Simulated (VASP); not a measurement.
Runs of VASP 6.6.1 on Hg3Pd. It takes space group Pm-3m (No. 221, cubic). The conventional cell has a = 4.441 Å, b = 4.441 Å, c = 4.441 Å, α = 90.00°, β = 90.00°, γ = 90.00°. Hg (site symmetry 4/mmm) has 8 Hg at 3.14 Å and 4 Pd at 3.14 Å as nearest neighbours. Pd (site symmetry m-3m) is surrounded by 12 Hg at 3.14 Å. The cell comes from a database or a generator and needn't be the stable form of this composition.

| cell | gap on the mesh (eV) | pressure (GPa) |
| --- | --- | --- |
| Pm-3m, 21.9 Å³/atom | none | (a) |
| Pm-3m, 19.13 Å³/atom | none | 6.7 |
| Pm-3m, 20.24 Å³/atom | none | 1.8 |
| Pm-3m, 20.79 Å³/atom | none | 0.0 |

Alike in all rows: task single point; level PBE; potentials or basis VASP PAW PBE potentials, release 64 (Hg, Pd); no spin polarisation; k mesh 5 × 5 × 5; cutoff (eV) 520; smearing fermi-dirac 0.05 eV.

**Question.** Fill in the values left out.

**Answer.** (a) -2.7.

A k mesh can miss the band edges, and the runs leave out spin-orbit coupling on Hg, Pd.

A gap of «none» marks a metal or a gap under the smearing width.

Timing: 4 timed runs behind this (PBE single point; inputs of 4 atoms) took 20 to 42 s of wall time each, on one MPI rank of Intel Xeon Platinum 8375C (Ice Lake). Launch command: `mpirun -np 1 vasp_std > vasp.out`. The hosts were shared, so the times are rough.
